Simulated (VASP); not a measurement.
# RbVF3 (Pm-3m) in VASP: a series of runs

The runs below take RbVF3 through single point, with PBEsol+U.

Everything below comes from runs of VASP 6.6.1. Logs are shortened: lines on timing, memory, paths and dates and some standing lists are left out, and cuts for length are marked.

### Step 1. Starting point

Symmetry: Pm-3m, No. 221, cubic system. The conventional cell has a = 4.182 Å, b = 4.182 Å, c = 4.182 Å, α = 90.00°, β = 90.00°, γ = 90.00°. Rb (site symmetry m-3m) has 12 F at 2.96 Å as nearest neighbours. V (site symmetry m-3m) is surrounded by 6 F at 2.09 Å. Around F (site symmetry 4/mmm) lie 2 V at 2.09 Å.

### Step 2. Single point, PBEsol+U, non-collinear spin, typed start, spin-orbit coupling

The input, INCAR:

```
SYSTEM = RbVF3
PREC = Accurate ; ENCUT = 520
EDIFF = 1E-6 ; ISMEAR = 0
SIGMA = 0.05 ; LREAL = .False.
LASPH = .True. ; NELM = 150
ALGO = Normal ; ISIF = 2
LWAVE = .False. ; LCHARG = .False.
LNONCOLLINEAR = .True. ; MAGMOM = 0 0 0 3 0 0 0 0 0 0 0 0 0 0 0
LORBIT = 11 ; LSORBIT = .True.
GGA_COMPAT = .False. ; LORBMOM = .True.
LMAXMIX = 4 ; LDAU = .True.
LDAUTYPE = 1 ; LDAUL = -1 2 -1
LDAUU = 0 4 0 ; LDAUJ = 0 0.7 0
LDAUPRINT = 1 ; GGA = PS
NBANDS = 58
```

The input, KPOINTS:

```
regular mesh
0
Gamma
  5 5 5
  0 0 0
```

The input, POSCAR:

```
RbVF3
1.0
    4.1819996800      0.0000000000      0.0000000000
    0.0000000000      4.1819996800      0.0000000000
    0.0000000000      0.0000000000      4.1819996800
Rb V F
1 1 3
Direct
    0.0000000000      0.0000000000      0.0000000000
    0.5000000000      0.5000000000      0.5000000000
    0.5000000000      0.5000000000      0.0000000000
    0.0000000000      0.5000000000      0.5000000000
    0.5000000000      0.0000000000      0.5000000000
```

Potentials or basis: VASP PAW PBE potentials, release 64 (Rb_sv, V_sv, F).

The run is started by

```sh
$ cat potpaw_PBE.64/Rb_sv/POTCAR potpaw_PBE.64/V_sv/POTCAR potpaw_PBE.64/F/POTCAR > POTCAR
$ mpirun -np 1 vasp_ncl > vasp.out
```

OUTCAR:

```text
SYSTEM = RbVF3
   PREC = Accurate
   ENCUT = 520
   EDIFF = 1E-6
   ISMEAR = 0
   LREAL = .False.
   LASPH = .True.
   NELM = 150
   ISIF = 2
   LNONCOLLINEAR = .True.
   LORBIT = 11
   LSORBIT = .True.
   GGA = PS

 ion  position               nearest neighbor table
   1  0.000  0.000  0.000-   3 2.96   4 2.96   5 2.96   4 2.96   5 2.96   3 2.96   4 2.96   4 2.96
                             3 2.96   5 2.96   5 2.96   3 2.96   2 3.62   2 3.62   2 3.62   2 3.62
   2  0.500  0.500  0.500-   3 2.09   4 2.09   5 2.09   3 2.09   5 2.09   4 2.09   1 3.62   1 3.62
                             1 3.62   1 3.62   1 3.62   1 3.62   1 3.62   1 3.62
   3  0.500  0.500  0.000-   2 2.09   2 2.09   1 2.96   1 2.96   1 2.96   1 2.96
   4  0.000  0.500  0.500-   2 2.09   2 2.09   1 2.96   1 2.96   1 2.96   1 2.96
   5  0.500  0.000  0.500-   2 2.09   2 2.09   1 2.96   1 2.96   1 2.96   1 2.96

  LATTYP: Found a simple cubic cell.
 ALAT       =     4.1819996800

  Lattice vectors:

 A1 = (   4.1819996800,   0.0000000000,   0.0000000000)
 A2 = (   0.0000000000,   4.1819996800,   0.0000000000)
 A3 = (   0.0000000000,   0.0000000000,   4.1819996800)

Analysis of symmetry for initial positions (statically):
=====================================================================
 Subroutine PRICEL returns:
 Original cell was already a primitive cell.

 Routine SETGRP: Setting up the symmetry group for a
 simple cubic supercell.

 Subroutine GETGRP returns: Found 48 space group operations
 (whereof 48 operations were pure point group operations)
 out of a pool of 48 trial point group operations.

The static configuration has the point symmetry O_h .

Analysis of symmetry for dynamics (positions and initial velocities):
=====================================================================
 Subroutine PRICEL returns:
 Original cell was already a primitive cell.

 Routine SETGRP: Setting up the symmetry group for a
 simple cubic supercell.

 Subroutine GETGRP returns: Found 48 space group operations
 (whereof 48 operations were pure point group operations)
 out of a pool of 48 trial point group operations.

The dynamic configuration has the point symmetry O_h .

Analysis of structural, dynamic, and magnetic symmetry:
=====================================================================
 Subroutine PRICEL returns:
 Original cell was already a primitive cell.

 Routine SETGRP: Setting up the symmetry group for a
 simple cubic supercell.

 Subroutine GETGRP returns: Found  8 space group operations
 (whereof  8 operations were pure point group operations)
 out of a pool of 48 trial point group operations.

The overall configuration has the point symmetry C_4h.

 Subroutine INISYM returns: Found  8 space group operations
 (whereof  8 operations are pure point group operations),
 and found     1 'primitive' translations

----------------------------------------------------------------------------------------

                                     Primitive cell

  volume of cell :      73.1395

  direct lattice vectors                    reciprocal lattice vectors
     4.181999680  0.000000000  0.000000000     0.239120057  0.000000000  0.000000000
     0.000000000  4.181999680  0.000000000     0.000000000  0.239120057  0.000000000
     0.000000000  0.000000000  4.181999680     0.000000000  0.000000000  0.239120057

  length of vectors
     4.181999680  4.181999680  4.181999680     0.239120057  0.239120057  0.239120057

  position of ions in fractional coordinates (direct lattice)
     0.000000000  0.000000000  0.000000000
     0.500000000  0.500000000  0.500000000
     0.500000000  0.500000000  0.000000000
     0.000000000  0.500000000  0.500000000
     0.500000000  0.000000000  0.500000000

  ion indices of the primitive-cell ions
   primitive index   ion index
                 1           1
                 2           2
                 3           3
                 4           4
                 5           5

----------------------------------------------------------------------------------------
[... 176 lines left out ...]
 fundamental gap:      2.4363505611
 Fermi energy:         3.4873745978

 k-point     1 :       0.0000    0.0000    0.0000
  band No.  band energies     occupation
      1     -60.4823      1.00000
      2     -57.8375      1.00000
      3     -34.8392      1.00000
      4     -34.5802      1.00000
      5     -34.2505      1.00000
      6     -32.1152      1.00000
[... 1207 lines left out ...]
     54       9.3824      0.00000
     55       9.6497      0.00000
 [bands above 55 left out]

------------------------ aborting loop because EDIFF is reached ----------------------------------------

  FORCE on cell =-STRESS in cart. coord.  units (eV):
  Direction    XX          YY          ZZ          XY          YZ          ZX
  --------------------------------------------------------------------------------------
  -------------------------------------------------------------------------------------
  Total        0.3764249      0.3758467      0.3758467      0.0000000      0.0000015     -0.0000000
  in kB        8.2458786      8.2332130      8.2332130      0.0000000      0.0000338     -0.0000000
  external PRESSURE =       8.2374349 kB  Pullay stress =       0.0000000 kB

 VOLUME and BASIS-vectors are now :
 -----------------------------------------------------------------------------
  energy-cutoff  :      520.00
  volume of cell :       73.14
      direct lattice vectors                 reciprocal lattice vectors
     4.181999680  0.000000000  0.000000000     0.239120057  0.000000000  0.000000000
     0.000000000  4.181999680  0.000000000     0.000000000  0.239120057  0.000000000
     0.000000000  0.000000000  4.181999680     0.000000000  0.000000000  0.239120057

 POSITION                                       TOTAL-FORCE (eV/Angst)
 -----------------------------------------------------------------------------------
      0.00000      0.00000      0.00000         0.000000      0.000000      0.000000
      2.09100      2.09100      2.09100         0.000000      0.000000      0.000000
      2.09100      2.09100      0.00000         0.000000      0.000000      0.000000
      0.00000      2.09100      2.09100         0.000000      0.000000      0.000000
      2.09100      0.00000      2.09100         0.000000      0.000000      0.000000
 -----------------------------------------------------------------------------------
    total drift:                                0.000000     -0.000000     -0.000000

  FREE ENERGIE OF THE ION-ELECTRON SYSTEM (eV)
  ---------------------------------------------------
  free  energy   TOTEN  =       -28.6936661748 eV

  energy  without entropy=      -28.6936661748  energy(sigma->0) =      -28.69366617

 orbital moment (x)

 # of ion     p       d       tot
 ----------------------------------------
  1         0.000   0.000   0.000
  2        -0.000  -0.048  -0.049
  3         0.001   0.000   0.001
  4         0.000   0.000   0.000
  5         0.001   0.000   0.001
 ----------------------------------------
            0.001  -0.048  -0.047

 orbital moment (y)

 # of ion     p       d       tot
 ----------------------------------------
  1         0.000   0.000   0.000
  2         0.000  -0.000  -0.000
  3        -0.000   0.000  -0.000
  4        -0.000   0.000  -0.000
  5         0.000   0.000   0.000
 ----------------------------------------
           -0.000  -0.000  -0.000

 orbital moment (z)

 # of ion     p       d       tot
 ----------------------------------------
  1         0.000   0.000   0.000
  2         0.000  -0.000  -0.000
  3         0.000   0.000   0.000
  4        -0.000   0.000  -0.000
  5         0.000   0.000   0.000
 ----------------------------------------
           -0.000  -0.000  -0.000

 Spin-Orbit-Coupling matrix elements

 Ion:    1  E_soc:     -0.0522912
 l=   1
     0.0000000    -0.0087117    -0.0087137
    -0.0087117     0.0000000    -0.0087137
    -0.0087137    -0.0087137     0.0000000
 l=   2
     0.0000000    -0.0000005     0.0000000    -0.0000004    -0.0000017
    -0.0000005     0.0000000    -0.0000012    -0.0000005    -0.0000004
     0.0000000    -0.0000012     0.0000000    -0.0000013     0.0000000
    -0.0000004    -0.0000005    -0.0000013     0.0000000    -0.0000004
    -0.0000017    -0.0000004     0.0000000    -0.0000004     0.0000000
 l=   3
     0.0000000     0.0000000     0.0000000     0.0000000     0.0000000     0.0000000     0.0000000
     0.0000000     0.0000000     0.0000000     0.0000000     0.0000000     0.0000000     0.0000000
     0.0000000     0.0000000     0.0000000     0.0000000     0.0000000     0.0000000     0.0000000
     0.0000000     0.0000000     0.0000000     0.0000000     0.0000000     0.0000000     0.0000000
[... 69 lines left out ...]
 l=   2
     0.0000000     0.0000000     0.0000000     0.0000000     0.0000000
     0.0000000     0.0000000     0.0000000     0.0000000     0.0000000
     0.0000000     0.0000000     0.0000000     0.0000000     0.0000000
     0.0000000     0.0000000     0.0000000     0.0000000     0.0000000
     0.0000000     0.0000000     0.0000000     0.0000000     0.0000000
 l=   3
     0.0000000     0.0000000     0.0000000     0.0000000     0.0000000     0.0000000     0.0000000
     0.0000000     0.0000000     0.0000000     0.0000000     0.0000000     0.0000000     0.0000000
     0.0000000     0.0000000     0.0000000     0.0000000     0.0000000     0.0000000     0.0000000
     0.0000000     0.0000000     0.0000000     0.0000000     0.0000000     0.0000000     0.0000000
     0.0000000     0.0000000     0.0000000     0.0000000     0.0000000     0.0000000     0.0000000
     0.0000000     0.0000000     0.0000000     0.0000000     0.0000000     0.0000000     0.0000000
     0.0000000     0.0000000     0.0000000     0.0000000     0.0000000     0.0000000     0.0000000

 total charge

# of ion       s       p       d       tot
------------------------------------------
    1        1.936   5.359   0.026   7.320
    2        2.133   6.114   3.107  11.354
    3        1.727   4.372   0.000   6.099
    4        1.727   4.372   0.000   6.099
    5        1.727   4.372   0.000   6.099
--------------------------------------------------
tot          9.250  24.588   3.133  36.971

 magnetization (x)

# of ion       s       p       d       tot
------------------------------------------
    1       -0.000   0.000   0.001   0.001
    2        0.012   0.012   2.693   2.718
    3       -0.001   0.017   0.000   0.016
    4       -0.001   0.017   0.000   0.016
    5       -0.001   0.017   0.000   0.016
--------------------------------------------------
tot          0.010   0.062   2.695   2.767

 magnetization (y)

# of ion       s       p       d       tot
------------------------------------------
    1       -0.000   0.000  -0.000  -0.000
    2       -0.000   0.000  -0.000  -0.000
    3        0.000   0.000   0.000   0.000
    4        0.000   0.000   0.000   0.000
    5        0.000   0.000   0.000   0.000
--------------------------------------------------
tot         -0.000   0.000  -0.000  -0.000

 magnetization (z)

# of ion       s       p       d       tot
------------------------------------------
    1        0.000   0.000   0.000   0.000
    2        0.000   0.000  -0.000  -0.000
    3       -0.000   0.000   0.000   0.000
    4        0.000   0.000   0.000   0.000
    5        0.000   0.000   0.000   0.000
--------------------------------------------------
tot         -0.000   0.000  -0.000   0.000
```

Run time: 84 s. Hardware: 1 thread of Intel Xeon 6975P-C (Granite Rapids), shared host; peak memory 0.39 GiB.

What came out:

- Free energy: -28.6937 eV
- Pressure: 0.8 GPa
- Net moment: 3.00 μB per cell
- Valence electrons inside the program's atomic spheres: Rb 7.32; V 11.35; F 6.10

Moments on the atoms (μB; x, y, z):
```
Rb  0.00 0.00 0.00
V   2.72 0.00 0.00
F   0.02 0.00 0.00
F   0.02 0.00 0.00
F   0.02 0.00 0.00
```

Caveat: the PAW data sets were made with another functional, which shifts forces and pressure a little.

(Continued in part 2 of 2.)
